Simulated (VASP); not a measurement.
# BaMg2Sb2 (P-3m1) in VASP: further runs

The runs below take BaMg2Sb2 through single point, with r2SCAN.

Program: VASP 6.6.1. These are calculated values, not measurements. Logs are shortened: lines on timing, memory, paths and dates and some standing lists are left out, and cuts for length are marked.

**1. The cell of the first run**

The structure is trigonal, space group P-3m1 (No. 164). Conventional cell: a = 4.695 Å, b = 4.695 Å, c = 8.015 Å, α = 90.00°, β = 90.00°, γ = 120.00°. Ba (site symmetry -3m) has 6 Sb at 3.46 Å and 6 Mg at 4.06 Å within 4.5 Å. Within 3.8 Å of Mg (site symmetry 3m) lie 4 Sb at 2.85 to 2.86 Å and 3 Mg at 3.36 Å. Within 3.8 Å of Sb (site symmetry 3m) lie 4 Mg at 2.85 to 2.86 Å and 3 Ba at 3.46 Å.

**2. Single point, r2SCAN (30.61 Å³/atom)**

POSCAR reads:

```
BaMg2Sb2
1.0
    4.6952826855      0.0000000000      0.0000000000
   -2.3476413428      4.0662340836      0.0000000000
    0.0000000000      0.0000000000      8.0154625326
Ba Mg Sb
1 2 2
Direct
    0.0000000000      0.0000000000      0.0000000000
    0.3333333333      0.6666666667      0.6236686893
    0.6666666667      0.3333333333      0.3763313107
    0.3333333333      0.6666666667      0.2672952832
    0.6666666667      0.3333333333      0.7327047168
```

INCAR.step1 reads:

```
PREC = Accurate ; ENCUT = 920
ISMEAR = 0 ; SIGMA = 0.02
LREAL = F ; LASPH = T
NELM = 120 ; NBANDS = 38
GGA = PE ; ALGO = Normal
EDIFF = 1E-5 ; LWAVE = T
LCHARG = F ; GGA_COMPAT = F
```

INCAR.step2 reads:

```
PREC = Accurate ; ENCUT = 920
EDIFF = 1E-6 ; ISMEAR = 0
SIGMA = 0.02 ; LREAL = F
LASPH = T ; NELM = 120
ALGO = Normal ; ISIF = 2
LWAVE = F ; LCHARG = T
METAGGA = R2SCAN ; LMIXTAU = T
LELF = T ; LVHAR = T
NBANDS = 38 ; ISTART = 1
GGA_COMPAT = F
```

KPOINTS reads:

```
regular mesh
0
Gamma
  6 6 4
```

Potentials or basis: VASP PAW PBE potentials, release 64 (Ba_sv, Mg_sv, Sb_d_GW).

Run with:

```bash
$ cat potpaw_PBE.64/Ba_sv/POTCAR potpaw_PBE.64/Mg_sv/POTCAR potpaw_PBE.64/Sb_d_GW/POTCAR > POTCAR
$ cp INCAR.step1 INCAR
$ mpirun -np 1 vasp_std > vasp.out
$ cp INCAR.step2 INCAR
$ mpirun -np 1 vasp_std > vasp.out
```

OUTCAR:

```text
PREC = Accurate
   ENCUT = 920
   EDIFF = 1E-6
   ISMEAR = 0
   LREAL = F
   LASPH = T
   NELM = 120
   ISIF = 2
   METAGGA = R2SCAN
   ISTART = 1

 ion  position               nearest neighbor table
   1  0.000  0.000  0.000-   4 3.46   5 3.46   5 3.46   4 3.46   5 3.46   4 3.46
   2  0.333  0.667  0.624-   5 2.85   5 2.85   5 2.85   4 2.86
   3  0.667  0.333  0.376-   4 2.85   4 2.85   4 2.85   5 2.86
   4  0.333  0.667  0.267-   3 2.85   3 2.85   3 2.85   2 2.86   1 3.46   1 3.46   1 3.46
   5  0.667  0.333  0.733-   2 2.85   2 2.85   2 2.85   3 2.86   1 3.46   1 3.46   1 3.46

  LATTYP: Found a hexagonal cell.
 ALAT       =     4.6952826855
 C/A-ratio  =     1.7071309801

  Lattice vectors:

 A1 = (   4.6952826855,   0.0000000000,   0.0000000000)
 A2 = (  -2.3476413428,   4.0662340836,   0.0000000000)
 A3 = (   0.0000000000,   0.0000000000,   8.0154625326)

Analysis of symmetry for initial positions (statically):
=====================================================================
 Subroutine PRICEL returns:
 Original cell was already a primitive cell.

 Routine SETGRP: Setting up the symmetry group for a
 hexagonal supercell.

 Subroutine GETGRP returns: Found 12 space group operations
 (whereof 12 operations were pure point group operations)
 out of a pool of 24 trial point group operations.

The static configuration has the point symmetry D_3d.

Analysis of symmetry for dynamics (positions and initial velocities):
=====================================================================
 Subroutine PRICEL returns:
 Original cell was already a primitive cell.

 Routine SETGRP: Setting up the symmetry group for a
 hexagonal supercell.

 Subroutine GETGRP returns: Found 12 space group operations
 (whereof 12 operations were pure point group operations)
 out of a pool of 24 trial point group operations.

The dynamic configuration has the point symmetry D_3d.

 Subroutine INISYM returns: Found 12 space group operations
 (whereof 12 operations are pure point group operations),
 and found     1 'primitive' translations

----------------------------------------------------------------------------------------

                                     Primitive cell

  volume of cell :     153.0322

  direct lattice vectors                    reciprocal lattice vectors
     4.695282685  0.000000000  0.000000000     0.212979722  0.122963900  0.000000000
    -2.347641343  4.066234084  0.000000000     0.000000000  0.245927799  0.000000000
     0.000000000  0.000000000  8.015462533     0.000000000  0.000000000  0.124758864

  length of vectors
     4.695282685  4.695282686  8.015462533     0.245927799  0.245927799  0.124758864

  position of ions in fractional coordinates (direct lattice)
     0.000000000  0.000000000  0.000000000
     0.333333333  0.666666667  0.623668689
     0.666666667  0.333333333  0.376331311
     0.333333333  0.666666667  0.267295283
     0.666666667  0.333333333  0.732704717

  ion indices of the primitive-cell ions
   primitive index   ion index
                 1           1
                 2           2
                 3           3
                 4           4
                 5           5

----------------------------------------------------------------------------------------

 KPOINTS: regular mesh

Automatic generation of k-mesh.
 Grid dimensions read from file:
 generate k-points for:    6    6    4

 Generating k-lattice:

  Cartesian coordinates                     Fractional coordinates (reciprocal lattice)
     0.035496620  0.020493983  0.000000000     0.166666667  0.000000000  0.000000000
     0.000000000  0.040987967  0.000000000     0.000000000  0.166666667  0.000000000
     0.000000000  0.000000000  0.031189716     0.000000000  0.000000000  0.250000000

  Length of vectors
     0.040987967  0.040987967  0.031189716

  Shift w.r.t. Gamma in fractional coordinates (k-lattice)
     0.000000000  0.000000000  0.000000000

 Subroutine IBZKPT returns following result:
 ===========================================

 Found     24 irreducible k-points:

 Following reciprocal coordinates:
            Coordinates               Weight
  0.000000  0.000000  0.000000      1.000000
  0.166667 -0.000000  0.000000      6.000000
  0.333333  0.000000  0.000000      6.000000
  0.500000  0.000000  0.000000      3.000000
  0.166667  0.166667  0.000000      6.000000
  0.333333  0.166667  0.000000     12.000000
[... 16 lines left out ...]
  0.333333  0.166667  0.500000     12.000000
  0.333333  0.333333  0.500000      2.000000
   k-points           NKPTS =     24   k-points in BZ     NKDIM =     24   number of bands    NBANDS=     38
   number of dos      NEDOS =    301   number of ions     NIONS =      5
   total plane-waves  NPLWV = 184320
   dimension x,y,z NGX =    48 NGY =   48 NGZ =   80
   dimension x,y,z NGXF=    96 NGYF=   96 NGZF=  160
   ions per type =               1   2   2
   NGX,Y,Z   is equivalent  to a cutoff of  17.00, 17.00, 16.59 a.u.
   NGXF,Y,Z  is equivalent  to a cutoff of  33.99, 33.99, 33.19 a.u.
 SYSTEM =  unknown system
   PREC   = accura    normal or accurate (medium, high low for compatibility)
   ISTART =      1    job   : 0-new  1-cont  2-samecut
   ICHARG =      0    charge: 1-file 2-atom 10-const
   ISPIN  =      1    spin polarized calculation?
   LNONCOLLINEAR =      F non collinear calculations
   LSORBIT =      F    spin-orbit coupling
   LASPH  =      T    aspherical Exc in radial PAW
   ENCUT  =  920.0 eV  67.62 Ry    8.22 a.u.  11.61 11.61 19.82*2*pi/ulx,y,z
   NELM   =    120;   NELMIN=  2; NELMDL=  0     # of ELM steps
   EDIFF  = 0.1E-05   stopping-criterion for ELM
   LREAL  =      F    real-space projection
[... 7 lines left out ...]
   TEBEG  =    0.0;   TEEND  =   0.0 temperature during run
   PSTRESS=    0.0 pullay stress
   NELECT =      60.0000    total number of electrons
   NUPDOWN=      -1.0000    fix difference up-down
   EMIN   =  10.00;   EMAX   =-10.00  energy-range for DOS
   EFERMI =   0.00;   METHOD = LEGACY
   ISMEAR =     0;   SIGMA  =   0.02  broadening in eV -4-tet -1-fermi 0-gaus
   EFERMI_NEDOS =   21; number of points for ismear=-14 and -15
   IALGO  =     38    algorithm
   IMIX   =      4    mixing-type and parameters
     AMIX     =   0.40;   BMIX     =  1.00
     AMIX_MAG =   1.60;   BMIX_MAG =  1.00
  volume/ion in A,a.u.               =      30.61       206.54
  Fermi-wavevector in a.u.,A,eV,Ry     =   1.198205  2.264279 19.533809  1.435694
  Thomas-Fermi vector in A             =   2.334100
   LORBIT       =      0    0 simple, 1 ext, 2 COOP (PROOUT), +10 PAW based schemes
   METAGGA = R2SCAN    functional components
   LHFCALC =     F    Hartree Fock is set to
   AEXX    =    0.0000 exact exchange contribution
   IVDW    =     0    specifies the selected vdW correction
   LEPSILON=     F    determine dielectric tensor
   LRPA    =     F    only Hartree local field effects (RPA)
 non-spin polarized calculation
 Gauss-broadening in eV      SIGMA  =   0.02
  energy-cutoff  :      920.00
  volume of cell :      153.03
 maximum number of plane-waves:      9753
 NGX is ok and might be reduce to    48
   NGX = 23   NGY = 23   NGZ = 39

 number of electron      60.0000015 magnetization

 Free energy of the ion-electron system (eV)
  ---------------------------------------------------
  ext. energy  EPLUGINS =         0.00000000
  ---------------------------------------------------
  free energy    TOTEN  =       -90.92725047 eV

  energy without entropy =      -90.92725047  energy(sigma->0) =      -90.92725047

 E-fermi :   2.8964     XC(G=0):  -9.4685

 val. band max:        2.7563518131   @ k =   0.0000   0.0000   0.0000
 cond. band min:       3.8585855469   @ k =   0.5000   0.0000   0.0000
 fundamental gap:      1.1022337338
 Fermi energy:         2.8963829868

 k-point     1 :       0.0000    0.0000    0.0000
  band No.  band energies     occupation
      1     -75.9456      2.00000
      2     -75.9449      2.00000
      3     -41.0572      2.00000
      4     -41.0539      2.00000
      5     -41.0539      2.00000
      6     -41.0530      2.00000
[... 30 lines left out ...]
     37       6.1579      0.00000
     38       7.2315      0.00000

 k-point     2 :       0.1667   -0.0000    0.0000
  band No.  band energies     occupation
      1     -75.9455      2.00000
      2     -75.9449      2.00000
      3     -41.0572      2.00000
      4     -41.0548      2.00000
      5     -41.0540      2.00000
      6     -41.0522      2.00000
[... 30 lines left out ...]
     37       6.9932      0.00000
     38       7.5903      0.00000

 k-point     3 :       0.3333    0.0000    0.0000
  band No.  band energies     occupation
      1     -75.9454      2.00000
      2     -75.9450      2.00000
      3     -41.0571      2.00000
      4     -41.0559      2.00000
      5     -41.0542      2.00000
      6     -41.0514      2.00000
[... 30 lines left out ...]
     37       7.7444      0.00000
     38       8.7146      0.00000

 k-point     4 :       0.5000    0.0000    0.0000
  band No.  band energies     occupation
      1     -75.9453      2.00000
      2     -75.9451      2.00000
      3     -41.0569      2.00000
      4     -41.0565      2.00000
      5     -41.0543      2.00000
      6     -41.0511      2.00000
[... 30 lines left out ...]
     37       8.1198      0.00000
     38       8.2957      0.00000
[... 703 lines left out ...]
      4     -41.0556      2.00000
      5     -41.0542      2.00000
      6     -41.0515      2.00000
[... 30 lines left out ...]
     37       7.6657      0.00000
     38       7.9185      0.00000

 k-point    23 :       0.3333    0.1667    0.5000
  band No.  band energies     occupation
      1     -75.9453      2.00000
      2     -75.9451      2.00000
      3     -41.0570      2.00000
      4     -41.0564      2.00000
      5     -41.0544      2.00000
      6     -41.0509      2.00000
[... 30 lines left out ...]
     37       8.1735      0.00000
     38       8.4677      0.00000

 k-point    24 :       0.3333    0.3333    0.5000
  band No.  band energies     occupation
      1     -75.9452      2.00000
      2     -75.9452      2.00000
      3     -41.0567      2.00000
      4     -41.0567      2.00000
      5     -41.0546      2.00000
      6     -41.0504      2.00000
[... 30 lines left out ...]
     37       8.6931      0.00000
     38       8.6931      0.00000

------------------------ aborting loop because EDIFF is reached ----------------------------------------

  FORCE on cell =-STRESS in cart. coord.  units (eV):
  Direction    XX          YY          ZZ          XY          YZ          ZX
  --------------------------------------------------------------------------------------
  -------------------------------------------------------------------------------------
  Total        2.8889508      2.8889508      2.9450781     -0.0000000      0.0000000      0.0000000
  in kB       30.2460049     30.2460049     30.8336321     -0.0000000      0.0000000      0.0000000
  external PRESSURE =      30.4418806 kB  Pullay stress =       0.0000000 kB

 VOLUME and BASIS-vectors are now :
 -----------------------------------------------------------------------------
  energy-cutoff  :      920.00
  volume of cell :      153.03
      direct lattice vectors                 reciprocal lattice vectors
     4.695282685  0.000000000  0.000000000     0.212979722  0.122963900  0.000000000
    -2.347641343  4.066234084  0.000000000     0.000000000  0.245927799  0.000000000
     0.000000000  0.000000000  8.015462533     0.000000000  0.000000000  0.124758864

 POSITION                                       TOTAL-FORCE (eV/Angst)
 -----------------------------------------------------------------------------------
      0.00000      0.00000      0.00000        -0.000000      0.000000      0.000000
     -0.00000      2.71082      4.99899         0.000000     -0.000000     -0.000908
      2.34764      1.35541      3.01647        -0.000000      0.000000      0.000908
     -0.00000      2.71082      2.14250        -0.000000     -0.000000      0.038873
      2.34764      1.35541      5.87297        -0.000000      0.000000     -0.038873
 -----------------------------------------------------------------------------------
    total drift:                               -0.000000      0.000000      0.000000

  FREE ENERGIE OF THE ION-ELECTRON SYSTEM (eV)
  ---------------------------------------------------
  free  energy   TOTEN  =       -90.9272504668 eV

  energy  without entropy=      -90.9272504668  energy(sigma->0) =      -90.92725047
```

Run time: 14 min. Hardware: 1 thread of Intel Xeon 6975P-C (Granite Rapids), shared host; peak memory 0.73 GiB.

What came out:

```yaml
Free_energy: -90.9273 eV
Pressure: 3.0 GPa
Largest_force: 0.039 eV/Å
Band_gap_on_the_k_mesh: 1.10 eV (least direct gap 1.88 eV)
```

Forces on the atoms (eV/Å):
```
Ba   0.000  0.000  0.000
Mg   0.000  0.000 -0.001
Mg   0.000  0.000  0.001
Sb   0.000  0.000  0.039
Sb   0.000  0.000 -0.039
```

Caveat: the cell stands under pressure; the PAW data sets were made with another functional, which shifts forces and pressure a little; spin-orbit coupling is left out, which moves the levels of the heavy elements. A k mesh can miss the band edges.

**3. Single point, r2SCAN**

This run uses another cell than the first one, of 25.80 Å³/atom.

POSCAR reads:

```
BaMg2Sb2
1.0
    4.4431930714      0.0000000000      0.0000000000
   -2.2215965357      3.8479180738      0.0000000000
    0.0000000000      0.0000000000      7.5449457998
Ba Mg Sb
1 2 2
Direct
    0.0000000000      0.0000000000      0.0000000000
    0.3333333333      0.6666666667      0.6240417846
    0.6666666667      0.3333333333      0.3759582154
    0.3333333333      0.6666666667      0.2622673691
    0.6666666667      0.3333333333      0.7377326309
```

INCAR.step1 reads:

```
PREC = Accurate
ENCUT = 920
ISMEAR = 0
SIGMA = 0.02
LREAL = False
LASPH = True
NELM = 120
NBANDS = 38
GGA = PE
ALGO = Normal
EDIFF = 1E-5
LWAVE = True
LCHARG = False
GGA_COMPAT = False
```

INCAR.step2 reads:

```
PREC = Accurate
ENCUT = 920
EDIFF = 1E-6
ISMEAR = 0
SIGMA = 0.02
LREAL = False
LASPH = True
NELM = 120
ALGO = Normal
ISIF = 2
LWAVE = False
LCHARG = True
METAGGA = R2SCAN
LMIXTAU = True
LELF = True
LVHAR = True
NBANDS = 38
ISTART = 1
GGA_COMPAT = False
```

KPOINTS reads:

```
Automatic mesh
0
Gamma
  6 6 4
```

Potentials or basis: VASP PAW PBE potentials, release 64 (Ba_sv, Mg_sv, Sb_d_GW).

Run with:

```bash
$ cat potpaw_PBE.64/Ba_sv/POTCAR potpaw_PBE.64/Mg_sv/POTCAR potpaw_PBE.64/Sb_d_GW/POTCAR > POTCAR
$ cp INCAR.step1 INCAR
$ mpirun -np 1 vasp_std > vasp.out
$ cp INCAR.step2 INCAR
$ mpirun -np 1 vasp_std > vasp.out
```

It took 16 min on 1 thread of Intel Xeon 6975P-C (Granite Rapids), shared host; peak memory 0.68 GiB.

Results (log left out):

```yaml
Free_energy: -89.6465 eV
Pressure: 15.5 GPa
Largest_force: 0.076 eV/Å
Band_gap_on_the_k_mesh: 0.88 eV (least direct gap 1.59 eV)
```

Forces on the atoms (eV/Å):
```
Ba   0.000  0.000  0.000
Mg   0.000  0.000  0.018
Mg   0.000  0.000 -0.018
Sb   0.000  0.000  0.076
Sb   0.000  0.000 -0.076
```

Levels at points of the mesh, in eV from the valence-band top:
```tsv
k point	band 27	band 28	band 29	band 30	band 31	band 32	band 33	band 34
(0.00, 0.00, 0.00)	-1.35	0.00	0.00	0.00	2.10	2.68	3.06	3.06
(0.50, 0.00, 0.00)	-2.03	-1.69	-1.58	-1.44	0.88	3.46	3.96	4.84
(0.00, 0.00, 0.50)	-0.98	-0.98	-0.63	-0.63	2.38	2.76	2.76	3.40
(0.50, 0.00, 0.50)	-2.37	-2.14	-0.60	-0.60	0.99	2.04	3.89	3.98
```

Caveat: the cell stands under pressure; the PAW data sets were made with another functional, which shifts forces and pressure a little; spin-orbit coupling is left out, which moves the levels of the heavy elements.

**4. Single point, r2SCAN**

This run uses another cell than the first one, of 28.08 Å³/atom.

POSCAR reads:

```
BaMg2Sb2
1.0
    4.5664455113      0.0000000000      0.0000000000
   -2.2832227556      3.9546578178      0.0000000000
    0.0000000000      0.0000000000      7.7759864608
Ba Mg Sb
1 2 2
Direct
    0.0000000000      0.0000000000      0.0000000000
    0.3333333333      0.6666666667      0.6240364011
    0.6666666667      0.3333333333      0.3759635989
    0.3333333333      0.6666666667      0.2646750343
    0.6666666667      0.3333333333      0.7353249657
```

INCAR.step1 reads:

```
  ALGO = Normal
  EDIFF = 1E-5
  ENCUT = 920
  GGA = PE
  GGA_COMPAT = F
  ISMEAR = 0
  LASPH = T
  LCHARG = F
  LREAL = F
  LWAVE = T
  NBANDS = 38
  NELM = 120
  PREC = Accurate
  SIGMA = 0.02
```

INCAR.step2 reads:

```
  ALGO = Normal
  EDIFF = 1E-6
  ENCUT = 920
  GGA_COMPAT = F
  ISIF = 2
  ISMEAR = 0
  ISTART = 1
  LASPH = T
  LCHARG = F
  LMIXTAU = T
  LREAL = F
  LWAVE = F
  METAGGA = R2SCAN
  NBANDS = 38
  NELM = 120
  PREC = Accurate
  SIGMA = 0.02
```

KPOINTS reads:

```
k-points
0
Gamma
  6 6 4
```

Run with:

```bash
$ cat potpaw_PBE.64/Ba_sv/POTCAR potpaw_PBE.64/Mg_sv/POTCAR potpaw_PBE.64/Sb_d_GW/POTCAR > POTCAR
$ cp INCAR.step1 INCAR
$ mpirun -np 1 vasp_std > vasp.out
$ cp INCAR.step2 INCAR
$ mpirun -np 1 vasp_std > vasp.out
```

Wall time 18 min (1 thread of Intel Xeon Platinum 8559C (Emerald Rapids), shared host); peak memory 0.71 GiB.

The run converged. Its results:

* Free energy: -90.4868 eV
* Pressure: 8.3 GPa
* Largest force: 0.055 eV/Å
* Band gap on the k mesh: 1.00 eV (least direct gap 1.76 eV)

Forces in eV/Å, atoms in the order of the input:
```
Ba   0.000  0.000  0.000
Mg   0.000  0.000 -0.031
Mg   0.000  0.000  0.031
Sb   0.000  0.000  0.055
Sb   0.000  0.000 -0.055
```

Stress tensor (GPa, compression positive):
```
8.36 0.00 0.00
0.00 8.36 0.00
0.00 0.00 8.28
```

Levels at points of the mesh, in eV from the valence-band top:
| k point | band 27 | band 28 | band 29 | band 30 | band 31 | band 32 | band 33 | band 34 |
| --- | --- | --- | --- | --- | --- | --- | --- | --- |
| (0.00, 0.00, 0.00) | -1.19 | -0.03 | 0.00 | 0.00 | 2.12 | 2.46 | 3.08 | 3.08 |
| (0.50, 0.00, 0.00) | -1.82 | -1.68 | -1.50 | -1.27 | 1.00 | 3.34 | 3.80 | 4.64 |
| (0.00, 0.00, 0.50) | -0.83 | -0.83 | -0.60 | -0.60 | 2.22 | 2.82 | 2.82 | 3.22 |
| (0.50, 0.00, 0.50) | -2.16 | -1.95 | -0.63 | -0.60 | 1.16 | 2.08 | 3.67 | 3.75 |

Caveat: the cell stands under pressure; the PAW data sets were made with another functional, which shifts forces and pressure a little; spin-orbit coupling is left out, which moves the levels of the heavy elements.

**5. The runs side by side**

| cell | gap on the mesh (eV) | pressure (GPa) | largest force (eV/Å) |
| --- | --- | --- | --- |
| a = 4.695, b = 4.695, c = 8.015 Å, angles 90.0, 90.0, 120.0°, 5 atoms, atomic positions A | 1.10 | 3.0 | 0.04 |
| a = 4.443, b = 4.443, c = 7.545 Å, angles 90.0, 90.0, 120.0°, 5 atoms, atomic positions B | 0.88 | 15.5 | 0.08 |
| a = 4.566, b = 4.566, c = 7.776 Å, angles 90.0, 90.0, 120.0°, 5 atoms, atomic positions C | 1.00 | 8.3 | 0.06 |

Alike in all rows: task single point; level r2SCAN; potentials or basis VASP PAW PBE potentials, release 64 (Ba_sv, Mg_sv, Sb_d_GW); no spin polarisation; k mesh 6 × 6 × 4; cutoff (eV) 920; smearing gaussian 0.02 eV.

Caveats: the cell stands under pressure; the PAW data sets were made with another functional, which shifts forces and pressure a little; spin-orbit coupling is left out, which moves the levels of the heavy elements.

Total energies depend on the potentials used, so only differences within one code and one set of settings carry meaning.
